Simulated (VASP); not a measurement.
# ScSi (Cmcm) in VASP: single point with PBEsol

Aim: the single point of ScSi with PBEsol.

Everything below comes from runs of VASP 6.6.1. Logs are shortened: lines on timing, memory, paths and dates and some standing lists are left out, and cuts for length are marked.

### 1 The cell of the first run

It takes space group Cmcm (No. 63, orthorhombic). The conventional cell has a = 3.949 Å, b = 9.821 Å, c = 3.639 Å, α = 90.00°, β = 90.00°, γ = 90.00°. Within 3.6 Å of Sc (site symmetry m2m) lie 7 Si at 2.74 to 2.93 Å and 6 Sc at 3.28 to 3.46 Å. Si (site symmetry m2m) has 2 Si at 2.42 Å and 7 Sc at 2.74 to 2.93 Å within 3.2 Å.

### 2 Single point, PBEsol

Input file INCAR:

```
PREC     = Accurate       # precision mode
ENCUT    = 520            # plane-wave cutoff, eV
EDIFF    = 1E-7           # SCF threshold, eV
ISMEAR   = 0              # smearing method
SIGMA    = 0.1            # smearing width, eV
LREAL    = F              # projectors in reciprocal space
LASPH    = T              # aspherical terms in the spheres
NELM     = 80             # most SCF steps
ALGO     = Normal         # electronic algorithm
ISIF     = 2              # what is computed and relaxed
LWAVE    = F              # write WAVECAR
LCHARG   = T              # write CHGCAR
GGA      = PS             # functional
LELF     = T              # ELF
LVHAR    = T            
NBANDS   = 23             # bands
```

Input file KPOINTS:

```
regular mesh
0
Gamma
  12 12 12
```

Input file POSCAR:

```
ScSi
1.0
    1.9744291809     -4.9104037182      0.0000000000
    1.9744291809      4.9104037182      0.0000000000
    0.0000000000      0.0000000000      3.6386315622
Sc Si
2 2
Direct
    0.1390007935      0.8609992065      0.2500000000
    0.8609992065      0.1390007935      0.7500000000
    0.4184549983      0.5815450017      0.2500000000
    0.5815450017      0.4184549983      0.7500000000
```

Potentials or basis: VASP PAW PBE potentials, release 64 (Sc_sv, Si).

Launch:

```sh
cat potpaw_PBE.64/Sc_sv/POTCAR potpaw_PBE.64/Si/POTCAR > POTCAR
mpirun -np 1 vasp_std > vasp.out
```

OUTCAR:

```text
PREC = Accurate
   ENCUT = 520
   EDIFF = 1E-7
   ISMEAR = 0
   LREAL = F
   LASPH = T
   NELM = 80
   ISIF = 2
   GGA = PS

 ion  position               nearest neighbor table
   1  0.139  0.861  0.250-   4 2.74   4 2.74   4 2.74   4 2.74   3 2.74   3 2.93   3 2.93   2 3.28
                             2 3.28
   2  0.861  0.139  0.750-   3 2.74   3 2.74   3 2.74   3 2.74   4 2.74   4 2.93   4 2.93   1 3.28
                             1 3.28
   3  0.418  0.582  0.250-   4 2.42   4 2.42   2 2.74   2 2.74   2 2.74   2 2.74   1 2.74   1 2.93
                             1 2.93
   4  0.582  0.418  0.750-   3 2.42   3 2.42   1 2.74   1 2.74   1 2.74   1 2.74   2 2.74   2 2.93
                             2 2.93

  LATTYP: Found a base centered orthorhombic cell.
 ALAT       =     3.9488583618
 B/A-ratio  =     2.4869991619
 C/A-ratio  =     0.9214388638

  Lattice vectors:

 A1 = (   1.9744291809,  -4.9104037182,   0.0000000000)
 A2 = (   1.9744291809,   4.9104037182,   0.0000000000)
 A3 = (   0.0000000000,   0.0000000000,   3.6386315622)

Analysis of symmetry for initial positions (statically):
=====================================================================
 Subroutine PRICEL returns:
 Original cell was already a primitive cell.

 Routine SETGRP: Setting up the symmetry group for a
 base centered orthorhombic supercell.

 Subroutine GETGRP returns: Found  8 space group operations
 (whereof  4 operations were pure point group operations)
 out of a pool of  8 trial point group operations.

The static configuration has the point symmetry C_2h.
 The point group associated with its full space group is D_2h.

Analysis of symmetry for dynamics (positions and initial velocities):
=====================================================================
 Subroutine PRICEL returns:
 Original cell was already a primitive cell.

 Routine SETGRP: Setting up the symmetry group for a
 base centered orthorhombic supercell.

 Subroutine GETGRP returns: Found  8 space group operations
 (whereof  4 operations were pure point group operations)
 out of a pool of  8 trial point group operations.

The dynamic configuration has the point symmetry C_2h.
 The point group associated with its full space group is D_2h.

 Subroutine INISYM returns: Found  8 space group operations
 (whereof  4 operations are pure point group operations),
 and found     1 'primitive' translations

----------------------------------------------------------------------------------------

                                     Primitive cell

  volume of cell :      70.5548

  direct lattice vectors                    reciprocal lattice vectors
     1.974429181 -4.910403718  0.000000000     0.253237748 -0.101824621  0.000000000
     1.974429181  4.910403718  0.000000000     0.253237748  0.101824621  0.000000000
     0.000000000  0.000000000  3.638631562     0.000000000  0.000000000  0.274828595

  length of vectors
     5.292488570  5.292488570  3.638631562     0.272942504  0.272942504  0.274828595

  position of ions in fractional coordinates (direct lattice)
     0.139000794  0.860999206  0.250000000
     0.860999206  0.139000794  0.750000000
     0.418454998  0.581545002  0.250000000
     0.581545002  0.418454998  0.750000000

  ion indices of the primitive-cell ions
   primitive index   ion index
                 1           1
                 2           2
                 3           3
                 4           4

----------------------------------------------------------------------------------------

 KPOINTS: regular mesh

Automatic generation of k-mesh.
 Grid dimensions read from file:
 generate k-points for:   12   12   12

 Generating k-lattice:

  Cartesian coordinates                     Fractional coordinates (reciprocal lattice)
     0.021103146 -0.008485385  0.000000000     0.083333333  0.000000000  0.000000000
     0.021103146  0.008485385  0.000000000     0.000000000  0.083333333  0.000000000
     0.000000000  0.000000000  0.022902383     0.000000000  0.000000000  0.083333333

  Length of vectors
     0.022745209  0.022745209  0.022902383

  Shift w.r.t. Gamma in fractional coordinates (k-lattice)
     0.000000000  0.000000000  0.000000000

 Subroutine IBZKPT returns following result:
 ===========================================

 Found    301 irreducible k-points:

 Following reciprocal coordinates:
            Coordinates               Weight
  0.000000  0.000000  0.000000      1.000000
  0.083333 -0.000000  0.000000      4.000000
  0.166667  0.000000  0.000000      4.000000
  0.250000  0.000000  0.000000      4.000000
  0.333333  0.000000  0.000000      4.000000
  0.416667 -0.000000  0.000000      4.000000
[... 16 lines left out ...]
  0.500000  0.166667  0.000000      4.000000
 -0.416667  0.166667  0.000000      4.000000
 [... further k-points ...]
   k-points           NKPTS =    301   k-points in BZ     NKDIM =    301   number of bands    NBANDS=     23
   number of dos      NEDOS =    301   number of ions     NIONS =      4
   total plane-waves  NPLWV =  44800
   dimension x,y,z NGX =    40 NGY =   40 NGZ =   28
   dimension x,y,z NGXF=    80 NGYF=   80 NGZF=   56
   ions per type =               2   2
   NGX,Y,Z   is equivalent  to a cutoff of  12.56, 12.56, 12.79 a.u.
   NGXF,Y,Z  is equivalent  to a cutoff of  25.13, 25.13, 25.59 a.u.
 SYSTEM =  unknown system
   PREC   = accura    normal or accurate (medium, high low for compatibility)
   ISTART =      0    job   : 0-new  1-cont  2-samecut
   ICHARG =      2    charge: 1-file 2-atom 10-const
   ISPIN  =      1    spin polarized calculation?
   LNONCOLLINEAR =      F non collinear calculations
   LSORBIT =      F    spin-orbit coupling
   LASPH  =      T    aspherical Exc in radial PAW
   ENCUT  =  520.0 eV  38.22 Ry    6.18 a.u.   9.84  9.84  6.77*2*pi/ulx,y,z
   NELM   =     80;   NELMIN=  2; NELMDL= -5     # of ELM steps
   EDIFF  = 0.1E-06   stopping-criterion for ELM
   LREAL  =      F    real-space projection
   EDIFFG = 0.1E-05   stopping-criterion for IOM
   NSW    =      0    number of steps for IOM
   IBRION =     -1    ionic relax: 0-MD 1-quasi-New 2-CG
   NFREE  =      0    steps in history (QN), initial steepest desc. (CG)
   ISIF   =      2    stress and relaxation
   ISYM   =      2    0-nonsym 1-usesym 2-fastsym
   POTIM  = 0.5000    time-step for ionic-motion
   TEBEG  =    0.0;   TEEND  =   0.0 temperature during run
   PSTRESS=    0.0 pullay stress
   NELECT =      30.0000    total number of electrons
   NUPDOWN=      -1.0000    fix difference up-down
   EMIN   =  10.00;   EMAX   =-10.00  energy-range for DOS
   EFERMI =   0.00;   METHOD = LEGACY
   ISMEAR =     0;   SIGMA  =   0.10  broadening in eV -4-tet -1-fermi 0-gaus
   EFERMI_NEDOS =   21; number of points for ismear=-14 and -15
   IALGO  =     38    algorithm
   IMIX   =      4    mixing-type and parameters
     AMIX     =   0.40;   BMIX     =  1.00
     AMIX_MAG =   1.60;   BMIX_MAG =  1.00
  volume/ion in A,a.u.               =      17.64       119.03
  Fermi-wavevector in a.u.,A,eV,Ry     =   1.231042  2.326333 20.619154  1.515465
  Thomas-Fermi vector in A             =   2.365867
   LORBIT       =      0    0 simple, 1 ext, 2 COOP (PROOUT), +10 PAW based schemes
   GGA     = PS    functional components
   LHFCALC =     F    Hartree Fock is set to
   AEXX    =    0.0000 exact exchange contribution
   IVDW    =     0    specifies the selected vdW correction
   LEPSILON=     F    determine dielectric tensor
   LRPA    =     F    only Hartree local field effects (RPA)
 non-spin polarized calculation
 Gauss-broadening in eV      SIGMA  =   0.10
  energy-cutoff  :      520.00
  volume of cell :       70.55
 maximum number of plane-waves:      1928
   NGX = 19   NGY = 19   NGZ = 13

 number of electron      29.9999995 magnetization

 Free energy of the ion-electron system (eV)
  ---------------------------------------------------
  ext. energy  EPLUGINS =         0.00000000
  ---------------------------------------------------
  free energy    TOTEN  =       -28.33079107 eV

  energy without entropy =      -28.32021747  energy(sigma->0) =      -28.32550427

 E-fermi :   6.4920     XC(G=0): -10.8773

 val. band max:        6.4901119580   @ k =   0.1667   0.0000   0.1667
 cond. band min:       6.4925327105   @ k =  -0.2500   0.0833   0.3333
 fundamental gap:      0.0024207526
 Fermi energy:         6.4919781312

 k-point     1 :       0.0000    0.0000    0.0000
  band No.  band energies     occupation
      1     -42.3579      2.00000
      2     -42.3160      2.00000
      3     -21.2262      2.00000
      4     -21.1365      2.00000
      5     -21.0988      2.00000
      6     -21.0953      2.00000
[... 15 lines left out ...]
     22      10.0479      0.00000
     23      10.7047      0.00000

 k-point     2 :       0.0833   -0.0000    0.0000
  band No.  band energies     occupation
      1     -42.3572      2.00000
      2     -42.3164      2.00000
      3     -21.2248      2.00000
      4     -21.1405      2.00000
      5     -21.1012      2.00000
      6     -21.0937      2.00000
[... 15 lines left out ...]
     22       9.8644      0.00000
     23      10.8557      0.00000

 k-point     3 :       0.1667    0.0000    0.0000
  band No.  band energies     occupation
      1     -42.3553      2.00000
      2     -42.3176      2.00000
      3     -21.2216      2.00000
      4     -21.1518      2.00000
      5     -21.1067      2.00000
      6     -21.0890      2.00000
[... 15 lines left out ...]
     22      10.0899      0.00000
     23      10.7447      0.00000
[... 495 lines left out ...]
 k-point    23 :       0.5000    0.1667    0.0000
  band No.  band energies     occupation
      1     -42.3443      2.00000
      2     -42.3264      2.00000
      3     -21.2199      2.00000
      4     -21.1754      2.00000
      5     -21.1027      2.00000
      6     -21.0621      2.00000
[... 15 lines left out ...]
     22       9.7848      0.00000
     23      10.4254      0.00000

 k-point    24 :      -0.4167    0.1667    0.0000
  band No.  band energies     occupation
      1     -42.3470      2.00000
      2     -42.3248      2.00000
      3     -21.2074      2.00000
      4     -21.1726      2.00000
      5     -21.0967      2.00000
      6     -21.0685      2.00000
[... 15 lines left out ...]
     22       9.9623      0.00000
     23      10.2369      0.00000

 [... further k-points ...]

------------------------ aborting loop because EDIFF is reached ----------------------------------------

  FORCE on cell =-STRESS in cart. coord.  units (eV):
  Direction    XX          YY          ZZ          XY          YZ          ZX
  --------------------------------------------------------------------------------------
  -------------------------------------------------------------------------------------
  Total        0.0969687      0.0791941      0.0862436      0.0000000      0.0000000      0.0000000
  in kB        2.2019895      1.7983596      1.9584408      0.0000000      0.0000000      0.0000000
  external PRESSURE =       1.9862633 kB  Pullay stress =       0.0000000 kB

 VOLUME and BASIS-vectors are now :
 -----------------------------------------------------------------------------
  energy-cutoff  :      520.00
  volume of cell :       70.55
      direct lattice vectors                 reciprocal lattice vectors
     1.974429181 -4.910403718  0.000000000     0.253237748 -0.101824621  0.000000000
     1.974429181  4.910403718  0.000000000     0.253237748  0.101824621  0.000000000
     0.000000000  0.000000000  3.638631562     0.000000000  0.000000000  0.274828595

 POSITION                                       TOTAL-FORCE (eV/Angst)
 -----------------------------------------------------------------------------------
      1.97443      3.54530      0.90966         0.000000     -0.004614     -0.000000
      1.97443     -3.54530      2.72897         0.000000      0.004614      0.000000
      1.97443      0.80084      0.90966         0.000000     -0.004468     -0.000000
      1.97443     -0.80084      2.72897         0.000000      0.004468      0.000000
 -----------------------------------------------------------------------------------
    total drift:                               -0.000000     -0.000000     -0.000000

  FREE ENERGIE OF THE ION-ELECTRON SYSTEM (eV)
  ---------------------------------------------------
  free  energy   TOTEN  =       -28.3307910677 eV

  energy  without entropy=      -28.3202174664  energy(sigma->0) =      -28.32550427
```

Run time: 7 min. Hardware: 1 thread of Intel Xeon Platinum 8375C at 2.90GHz (Ice Lake), shared host; peak memory 0.52 GiB.

Results:

- Free energy: -28.3308 eV
- Pressure: 0.2 GPa
- Largest force: 0.005 eV/Å
- Band gap on the k mesh: zero (band 15 reaches 7.13 eV, above the bottom of band 16 at 5.32 eV)

Forces on the atoms (eV/Å):
```
Sc   0.000 -0.005  0.000
Sc   0.000  0.005  0.000
Si   0.000 -0.004  0.000
Si   0.000  0.004  0.000
```

Caveat: the PAW data sets were made with another functional, which shifts forces and pressure a little.
